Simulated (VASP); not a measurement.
# Mg5Cd (P-6m2) in VASP: further runs

Runs on Mg5Cd. Level: r2SCAN. Tasks: single point.

Everything below comes from runs of VASP 6.6.1. Logs are shortened: lines on timing, memory, paths and dates and some standing lists are left out, and cuts for length are marked.

## Step 1: Starting point

The structure is hexagonal, space group P-6m2 (No. 187). Conventional cell: a = 3.040 Å, b = 3.040 Å, c = 15.364 Å, α = 90.00°, β = 90.00°, γ = 120.00°. Mg (site symmetry 3m) has 9 Mg at 3.04 to 3.12 Å and 3 Cd at 3.08 Å as nearest neighbours. Mg (site symmetry 3m) has 12 Mg at 3.04 to 3.12 Å as nearest neighbours. Around Mg (site symmetry -6m2) lie 12 Mg at 3.04 to 3.11 Å. Cd (site symmetry -6m2) is surrounded by 6 Cd at 3.04 Å and 6 Mg at 3.08 Å.

The cell comes from a database or a generator and needn't be the stable form of this composition.

## Step 2: Single point, r2SCAN

Contents of POSCAR:

```
Mg5Cd
1.0
    3.0403251066      0.0000000000      0.0000000000
   -1.5201620706      2.6329986521      0.0000000000
    0.0000000000      0.0000000000     15.3636452723
Mg Cd
5 1
Direct
    0.6666666667      0.3333333333      0.8349520000
    0.0000000000      0.0000000000      0.6673210000
    0.6666666667      0.3333333333      0.5000000000
    0.0000000000      0.0000000000      0.3326790000
    0.6666666667      0.3333333333      0.1650480000
    0.0000000000      0.0000000000      0.0000000000
```

Contents of INCAR.step1:

```
PREC = Accurate
ENCUT = 520
ISMEAR = -1
SIGMA = 0.1
LREAL = F
LASPH = T
NELM = 100
NBANDS = 20
GGA = PE
ALGO = Normal
EDIFF = 1E-4
LWAVE = T
LCHARG = F
```

Contents of INCAR.step2:

```
PREC = Accurate
ENCUT = 520
EDIFF = 1E-6
ISMEAR = -1
SIGMA = 0.1
LREAL = F
LASPH = T
NELM = 100
ALGO = Normal
ISIF = 2
LWAVE = F
LCHARG = F
METAGGA = R2SCAN
LMIXTAU = T
NBANDS = 20
ISTART = 1
```

Contents of KPOINTS:

```
regular mesh
0
Gamma
  8 8 2
```

Potentials or basis: VASP PAW PBE potentials, release 64 (Mg, Cd).

Launch:

```sh
$ cat potpaw_PBE.64/Mg/POTCAR potpaw_PBE.64/Cd/POTCAR > POTCAR
$ cp INCAR.step1 INCAR
$ mpirun -np 1 vasp_std > vasp.out
$ cp INCAR.step2 INCAR
$ mpirun -np 1 vasp_std > vasp.out
```

OUTCAR:

```text
PREC = Accurate
   ENCUT = 520
   EDIFF = 1E-6
   ISMEAR = -1
   LREAL = F
   LASPH = T
   NELM = 100
   ISIF = 2
   METAGGA = R2SCAN
   ISTART = 1

 ion  position               nearest neighbor table
   1  0.667  0.333  0.835-   6 3.08   6 3.08   6 3.08   2 3.12   2 3.12   2 3.12
   2  0.000  0.000  0.667-   3 3.11   3 3.11   3 3.11   1 3.12   1 3.12   1 3.12
   3  0.667  0.333  0.500-   2 3.11   4 3.11   2 3.11   4 3.11   2 3.11   4 3.11
   4  0.000  0.000  0.333-   3 3.11   3 3.11   3 3.11   5 3.12   5 3.12   5 3.12
   5  0.667  0.333  0.165-   6 3.08   6 3.08   6 3.08   4 3.12   4 3.12   4 3.12
   6  0.000  0.000  0.000-   1 3.08   5 3.08   1 3.08   5 3.08   1 3.08   5 3.08

  LATTYP: Found a hexagonal cell.
 ALAT       =     3.0403251066
 C/A-ratio  =     5.0532902679

  Lattice vectors:

 A1 = (   3.0403251066,   0.0000000000,   0.0000000000)
 A2 = (  -1.5201620706,   2.6329986521,   0.0000000000)
 A3 = (   0.0000000000,   0.0000000000,  15.3636452723)

Analysis of symmetry for initial positions (statically):
=====================================================================
 Subroutine PRICEL returns:
 Original cell was already a primitive cell.

 Routine SETGRP: Setting up the symmetry group for a
 hexagonal supercell.

 Subroutine GETGRP returns: Found 12 space group operations
 (whereof 12 operations were pure point group operations)
 out of a pool of 24 trial point group operations.

The static configuration has the point symmetry D_3h.

Analysis of symmetry for dynamics (positions and initial velocities):
=====================================================================
 Subroutine PRICEL returns:
 Original cell was already a primitive cell.

 Routine SETGRP: Setting up the symmetry group for a
 hexagonal supercell.

 Subroutine GETGRP returns: Found 12 space group operations
 (whereof 12 operations were pure point group operations)
 out of a pool of 24 trial point group operations.

The dynamic configuration has the point symmetry D_3h.

 Subroutine INISYM returns: Found 12 space group operations
 (whereof 12 operations are pure point group operations),
 and found     1 'primitive' translations

----------------------------------------------------------------------------------------

                                     Primitive cell

  volume of cell :     122.9886

  direct lattice vectors                    reciprocal lattice vectors
     3.040325107  0.000000000  0.000000000     0.328912194  0.189897492  0.000000000
    -1.520162071  2.632998652  0.000000000     0.000000000  0.379795105  0.000000000
     0.000000000  0.000000000 15.363645272     0.000000000  0.000000000  0.065088720

  length of vectors
     3.040325107  3.040324756 15.363645272     0.379795061  0.379795105  0.065088720

  position of ions in fractional coordinates (direct lattice)
     0.666666667  0.333333333  0.834952000
     0.000000000  0.000000000  0.667321000
     0.666666667  0.333333333  0.500000000
     0.000000000  0.000000000  0.332679000
     0.666666667  0.333333333  0.165048000
     0.000000000  0.000000000  0.000000000

  ion indices of the primitive-cell ions
   primitive index   ion index
                 1           1
                 2           2
                 3           3
                 4           4
                 5           5
                 6           6

----------------------------------------------------------------------------------------

 KPOINTS: regular mesh

Automatic generation of k-mesh.
 Grid dimensions read from file:
 generate k-points for:    8    8    2

 Generating k-lattice:

  Cartesian coordinates                     Fractional coordinates (reciprocal lattice)
     0.041114024  0.023737187  0.000000000     0.125000000 -0.000000000  0.000000000
     0.000000000  0.047474388  0.000000000     0.000000000  0.125000000  0.000000000
     0.000000000  0.000000000  0.032544360     0.000000000  0.000000000  0.500000000

  Length of vectors
     0.047474383  0.047474388  0.032544360

  Shift w.r.t. Gamma in fractional coordinates (k-lattice)
     0.000000000  0.000000000  0.000000000

 Subroutine IBZKPT returns following result:
 ===========================================

 Found     20 irreducible k-points:

 Following reciprocal coordinates:
            Coordinates               Weight
  0.000000  0.000000  0.000000      1.000000
  0.125000 -0.000000  0.000000      6.000000
  0.250000 -0.000000  0.000000      6.000000
  0.375000 -0.000000  0.000000      6.000000
  0.500000 -0.000000  0.000000      3.000000
  0.125000  0.125000  0.000000      6.000000
[... 12 lines left out ...]
  0.250000  0.250000  0.500000      6.000000
  0.375000  0.250000  0.500000      6.000000
   k-points           NKPTS =     20   k-points in BZ     NKDIM =     20   number of bands    NBANDS=     20
   number of dos      NEDOS =    301   number of ions     NIONS =      6
   total plane-waves  NPLWV =  69120
   dimension x,y,z NGX =    24 NGY =   24 NGZ =  120
   dimension x,y,z NGXF=    48 NGYF=   48 NGZF=  240
   ions per type =               5   1
   NGX,Y,Z   is equivalent  to a cutoff of  13.12, 13.12, 12.98 a.u.
   NGXF,Y,Z  is equivalent  to a cutoff of  26.25, 26.25, 25.97 a.u.
 SYSTEM =  unknown system
   PREC   = accura    normal or accurate (medium, high low for compatibility)
   ISTART =      1    job   : 0-new  1-cont  2-samecut
   ICHARG =      0    charge: 1-file 2-atom 10-const
   ISPIN  =      1    spin polarized calculation?
   LNONCOLLINEAR =      F non collinear calculations
   LSORBIT =      F    spin-orbit coupling
   LASPH  =      T    aspherical Exc in radial PAW
   ENCUT  =  520.0 eV  38.22 Ry    6.18 a.u.   5.65  5.65 28.57*2*pi/ulx,y,z
   NELM   =    100;   NELMIN=  2; NELMDL=  0     # of ELM steps
   EDIFF  = 0.1E-05   stopping-criterion for ELM
   LREAL  =      F    real-space projection
   EDIFFG = 0.1E-04   stopping-criterion for IOM
   NSW    =      0    number of steps for IOM
   IBRION =     -1    ionic relax: 0-MD 1-quasi-New 2-CG
   NFREE  =      0    steps in history (QN), initial steepest desc. (CG)
   ISIF   =      2    stress and relaxation
   ISYM   =      2    0-nonsym 1-usesym 2-fastsym
   POTIM  = 0.5000    time-step for ionic-motion
   TEBEG  =    0.0;   TEEND  =   0.0 temperature during run
   PSTRESS=    0.0 pullay stress
   NELECT =      22.0000    total number of electrons
   NUPDOWN=      -1.0000    fix difference up-down
   EMIN   =  10.00;   EMAX   =-10.00  energy-range for DOS
   EFERMI =   0.00;   METHOD = LEGACY
   ISMEAR =    -1;   SIGMA  =   0.10  broadening in eV -4-tet -1-fermi 0-gaus
   EFERMI_NEDOS =   21; number of points for ismear=-14 and -15
   IALGO  =     38    algorithm
   IMIX   =      4    mixing-type and parameters
     AMIX     =   0.40;   BMIX     =  1.00
     AMIX_MAG =   1.60;   BMIX_MAG =  1.00
  volume/ion in A,a.u.               =      20.50       138.33
  Fermi-wavevector in a.u.,A,eV,Ry     =   0.922417  1.743116 11.576566  0.850854
  Thomas-Fermi vector in A             =   2.047942
   LORBIT       =      0    0 simple, 1 ext, 2 COOP (PROOUT), +10 PAW based schemes
   METAGGA = R2SCAN    functional components
   LHFCALC =     F    Hartree Fock is set to
   AEXX    =    0.0000 exact exchange contribution
   IVDW    =     0    specifies the selected vdW correction
   LEPSILON=     F    determine dielectric tensor
   LRPA    =     F    only Hartree local field effects (RPA)
 non-spin polarized calculation
  energy-cutoff  :      520.00
  volume of cell :      122.99
 maximum number of plane-waves:      3369
 NGX is ok and might be reduce to    24
   NGX = 11   NGY = 11   NGZ = 57

 number of electron      21.9999994 magnetization

 Free energy of the ion-electron system (eV)
  ---------------------------------------------------
  ext. energy  EPLUGINS =         0.00000000
  ---------------------------------------------------
  free energy    TOTEN  =       -40.88577334 eV

  energy without entropy =      -40.83573870  energy(sigma->0) =      -40.86075602

 E-fermi :   3.3084     XC(G=0):  -9.8900

 val. band max:        3.1683212906   @ k =   0.5000  -0.0000   0.5000
 cond. band min:       3.3246392566   @ k =   0.0000   0.0000   0.5000
 fundamental gap:      0.1563179660
 Fermi energy:         3.3083910001

 k-point     1 :       0.0000    0.0000    0.0000
  band No.  band energies     occupation
      1      -6.8013      2.00000
      2      -6.3431      2.00000
      3      -6.3431      2.00000
      4      -5.7983      2.00000
      5      -5.7983      2.00000
      6      -5.3152      2.00000
[... 12 lines left out ...]
     19      16.4983      0.00000
     20      16.5011      0.00000

 k-point     2 :       0.1250   -0.0000    0.0000
  band No.  band energies     occupation
      1      -6.6837      2.00000
      2      -6.3881      2.00000
      3      -6.2166      2.00000
      4      -5.9581      2.00000
      5      -5.8211      2.00000
      6      -4.9591      2.00000
[... 12 lines left out ...]
     19      13.0598      0.00000
     20      14.2486      0.00000

 k-point     3 :       0.2500   -0.0000    0.0000
  band No.  band energies     occupation
      1      -6.7097      2.00000
      2      -6.2699      2.00000
      3      -6.2592      2.00000
      4      -5.8981      2.00000
      5      -5.8758      2.00000
      6      -3.8007      2.00000
[... 12 lines left out ...]
     19      10.4075      0.00000
     20      12.3925      0.00000

 k-point     4 :       0.3750   -0.0000    0.0000
  band No.  band energies     occupation
      1      -6.8917      2.00000
      2      -6.5235      2.00000
      3      -6.0317      2.00000
      4      -5.9301      2.00000
      5      -5.5589      2.00000
      6      -1.8207      2.00000
[... 337 lines left out ...]
 k-point    19 :       0.2500    0.2500    0.5000
  band No.  band energies     occupation
      1      -6.4916      2.00000
      2      -6.4682      2.00000
      3      -6.1705      2.00000
      4      -6.1191      2.00000
      5      -5.7718      2.00000
      6      -0.5614      2.00000
[... 12 lines left out ...]
     19       7.4219      0.00000
     20       7.6969      0.00000

 k-point    20 :       0.3750    0.2500    0.5000
  band No.  band energies     occupation
      1      -6.4541      2.00000
      2      -6.4453      2.00000
      3      -6.2193      2.00000
      4      -5.9675      2.00000
      5      -5.9352      2.00000
      6       1.8975      2.00000
[... 12 lines left out ...]
     19       6.5420      0.00000
     20       6.6306      0.00000

------------------------ aborting loop because EDIFF is reached ----------------------------------------

  FORCE on cell =-STRESS in cart. coord.  units (eV):
  Direction    XX          YY          ZZ          XY          YZ          ZX
  --------------------------------------------------------------------------------------
  -------------------------------------------------------------------------------------
  Total        4.3168946      4.3168942      0.1143619      0.0000008      0.0000000      0.0000000
  in kB       56.2363459     56.2363405      1.4897961      0.0000103      0.0000000      0.0000000
  external PRESSURE =      37.9874942 kB  Pullay stress =       0.0000000 kB

 VOLUME and BASIS-vectors are now :
 -----------------------------------------------------------------------------
  energy-cutoff  :      520.00
  volume of cell :      122.99
      direct lattice vectors                 reciprocal lattice vectors
     3.040325107  0.000000000  0.000000000     0.328912194  0.189897492  0.000000000
    -1.520162071  2.632998652  0.000000000     0.000000000  0.379795105  0.000000000
     0.000000000  0.000000000 15.363645272     0.000000000  0.000000000  0.065088720

 POSITION                                       TOTAL-FORCE (eV/Angst)
 -----------------------------------------------------------------------------------
      1.52016      0.87767     12.82791         0.000000     -0.000000      0.096666
      0.00000      0.00000     10.25248         0.000000      0.000000      0.028723
      1.52016      0.87767      7.68182        -0.000000      0.000000      0.000000
      0.00000      0.00000      5.11116         0.000000     -0.000000     -0.028723
      1.52016      0.87767      2.53574         0.000000     -0.000000     -0.096666
      0.00000      0.00000      0.00000        -0.000000      0.000000      0.000000
 -----------------------------------------------------------------------------------
    total drift:                               -0.000001      0.000001      0.000000

  FREE ENERGIE OF THE ION-ELECTRON SYSTEM (eV)
  ---------------------------------------------------
  free  energy   TOTEN  =       -40.8857733415 eV

  energy  without entropy=      -40.8357387044  energy(sigma->0) =      -40.86075602
```

Wall time 72 s (1 thread of Intel Xeon 6975P-C (Granite Rapids), shared host); peak memory 0.29 GiB.

Results:

- Free energy: -40.8858 eV
- Pressure: 3.8 GPa
- Largest force: 0.097 eV/Å
- Band gap on the k mesh: none (metal or under the smearing width)

Forces in eV/Å, atoms in the order of the input:
```
Mg   0.000  0.000  0.097
Mg   0.000  0.000  0.029
Mg   0.000  0.000  0.000
Mg   0.000  0.000 -0.029
Mg   0.000  0.000 -0.097
Cd   0.000  0.000  0.000
```

Levels at points of the mesh, in eV from the Fermi level:
| k point | band 9 | band 10 | band 11 | band 12 | band 13 | band 14 |
| --- | --- | --- | --- | --- | --- | --- |
| (0.00, 0.00, 0.00) | -5.46 | -5.38 | -2.48 | -1.58 | 2.35 | 2.78 |
| (0.50, 0.00, 0.00) | -1.91 | -1.75 | -1.67 | 0.09 | 0.30 | 0.42 |
| (0.00, 0.00, 0.50) | -6.51 | -3.94 | -3.90 | 0.02 | 0.31 | 4.98 |
| (0.50, 0.00, 0.50) | -2.05 | -1.49 | -1.43 | -0.48 | -0.14 | 1.48 |

Caveat: the PAW data sets were made with another functional, which shifts forces and pressure a little.

## Step 3: Single point, r2SCAN

This run uses another cell than the first one, of 21.07 Å³/atom, 1.028 times its volume.

POSCAR, as its differences from that of step 2:

```diff
@@ -2,5 +2,5 @@
 1.0
-    3.0403251066      0.0000000000      0.0000000000
-   -1.5201620706      2.6329986521      0.0000000000
-    0.0000000000      0.0000000000     15.3636452723
+    3.0682195557      0.0000000000      0.0000000000
+   -1.5341092907      2.6571559524      0.0000000000
+    0.0000000000      0.0000000000     15.5046040201
 Mg Cd
```

Contents of INCAR.step1:

```
SYSTEM = Mg5Cd
PREC = Accurate
ENCUT = 520
ISMEAR = -1
SIGMA = 0.1
LREAL = .False.
LASPH = .True.
NELM = 80
NBANDS = 20
GGA = PE
ALGO = Normal
EDIFF = 1E-4
LWAVE = .True.
LCHARG = .False.
```

Contents of INCAR.step2:

```
SYSTEM = Mg5Cd
PREC = Accurate
ENCUT = 520
EDIFF = 1E-6
ISMEAR = -1
SIGMA = 0.1
LREAL = .False.
LASPH = .True.
NELM = 80
ALGO = Normal
ISIF = 2
LWAVE = .False.
LCHARG = .False.
METAGGA = R2SCAN
LMIXTAU = .True.
NBANDS = 20
ISTART = 1
```

Contents of KPOINTS:

```
Automatic mesh
0
Gamma
  8 8 2
  0 0 0
```

Potentials or basis: VASP PAW PBE potentials, release 64 (Mg, Cd).

Launch:

```sh
$ cat potpaw_PBE.64/Mg/POTCAR potpaw_PBE.64/Cd/POTCAR > POTCAR
$ cp INCAR.step1 INCAR
$ mpirun -np 1 vasp_std > vasp.out
$ cp INCAR.step2 INCAR
$ mpirun -np 1 vasp_std > vasp.out
```

It took 75 s on 1 thread of Intel Xeon 6975P-C (Granite Rapids), shared host; peak memory 0.29 GiB.

It converged, with:

```yaml
Free_energy: -40.9504 eV
Pressure: 2.3 GPa
Largest_force: 0.107 eV/Å
Band_gap_on_the_k_mesh: none (metal or under the smearing width)
```

Forces in eV/Å, atoms in the order of the input:
```
Mg   0.000  0.000  0.107
Mg   0.000  0.000  0.025
Mg   0.000  0.000  0.000
Mg   0.000  0.000 -0.025
Mg   0.000  0.000 -0.107
Cd   0.000  0.000  0.000
```

Stress tensor (GPa, compression positive):
```
 4.02  0.00  0.00
 0.00  4.02  0.00
 0.00  0.00 -1.17
```

Levels at points of the mesh, in eV from the Fermi level:
| k point | band 8 | band 9 | band 10 | band 11 | band 12 | band 13 | band 14 | band 15 |
| --- | --- | --- | --- | --- | --- | --- | --- | --- |
| (0.00, 0.00, 0.00) | -7.19 | -5.38 | -5.29 | -2.42 | -1.59 | 2.32 | 2.72 | 7.72 |
| (0.50, 0.00, 0.00) | -2.02 | -1.87 | -1.73 | -1.65 | 0.09 | 0.30 | 0.40 | 0.77 |
| (0.00, 0.00, 0.50) | -6.60 | -6.40 | -3.87 | -3.84 | 0.01 | 0.28 | 4.90 | 5.43 |
| (0.50, 0.00, 0.50) | -2.19 | -2.03 | -1.46 | -1.39 | -0.50 | -0.16 | 1.46 | 1.55 |

Caveat: the PAW data sets were made with another functional, which shifts forces and pressure a little.

## Step 4: Single point, r2SCAN

This run uses another cell than the first one, of 21.64 Å³/atom, 1.056 times its volume.

POSCAR, as its differences from that of step 3:

```diff
@@ -2,5 +2,5 @@
 1.0
-    3.0682195557      0.0000000000      0.0000000000
-   -1.5341092907      2.6571559524      0.0000000000
-    0.0000000000      0.0000000000     15.5046040201
+    3.0956158227      0.0000000000      0.0000000000
+   -1.5478074198      2.6808818146      0.0000000000
+    0.0000000000      0.0000000000     15.6430453098
 Mg Cd
```

Contents of INCAR.step1:

```
PREC = Accurate
ENCUT = 520
ISMEAR = -1
SIGMA = 0.1
LREAL = False
LASPH = True
NELM = 80
NBANDS = 20
GGA = PE
ALGO = Normal
EDIFF = 1E-4
LWAVE = True
LCHARG = False
```

Contents of INCAR.step2:

```
PREC = Accurate
ENCUT = 520
EDIFF = 1E-7
ISMEAR = -1
SIGMA = 0.1
LREAL = False
LASPH = True
NELM = 80
ALGO = Normal
ISIF = 2
LWAVE = False
LCHARG = True
METAGGA = R2SCAN
LMIXTAU = True
LELF = True
LVHAR = True
NBANDS = 20
ISTART = 1
```

Contents of KPOINTS:

```
regular mesh
0
Gamma
  8 8 2
```

Launch:

```sh
$ cat potpaw_PBE.64/Mg/POTCAR potpaw_PBE.64/Cd/POTCAR > POTCAR
$ cp INCAR.step1 INCAR
$ mpirun -np 1 vasp_std > vasp.out
$ cp INCAR.step2 INCAR
$ mpirun -np 1 vasp_std > vasp.out
```

Wall time 1.7 min (1 thread of Intel Xeon 6975P-C (Granite Rapids), shared host); peak memory 0.29 GiB.

It converged, with:

```yaml
Free_energy: -40.9849 eV
Pressure: 1.0 GPa
Largest_force: 0.115 eV/Å
Band_gap_on_the_k_mesh: none (metal or under the smearing width)
```

Forces on the atoms (eV/Å):
```
Mg   0.000  0.000  0.115
Mg   0.000  0.000  0.023
Mg   0.000  0.000  0.000
Mg   0.000  0.000 -0.023
Mg   0.000  0.000 -0.115
Cd   0.000  0.000  0.000
```

Stress tensor (GPa, compression positive):
```
 2.62  0.00  0.00
 0.00  2.62  0.00
 0.00  0.00 -2.32
```

Levels at points of the mesh, in eV from the Fermi level:
```csv
k point,band 7,band 8,band 9,band 10,band 11,band 12,band 13,band 14,band 15,band 16
"(0.00, 0.00, 0.00)",-7.33,-7.07,-5.30,-5.20,-2.36,-1.59,2.28,2.66,7.61,8.25
"(0.50, 0.00, 0.00)",-2.26,-1.97,-1.83,-1.72,-1.63,0.08,0.29,0.37,0.74,2.74
"(0.00, 0.00, 0.50)",-7.54,-6.50,-6.30,-3.80,-3.79,0.01,0.26,4.83,5.33,10.51
"(0.50, 0.00, 0.50)",-2.25,-2.18,-2.01,-1.42,-1.36,-0.51,-0.17,1.44,1.53,1.68
```

Caveat: the PAW data sets were made with another functional, which shifts forces and pressure a little.

(Part 1 of 2 ends here.)
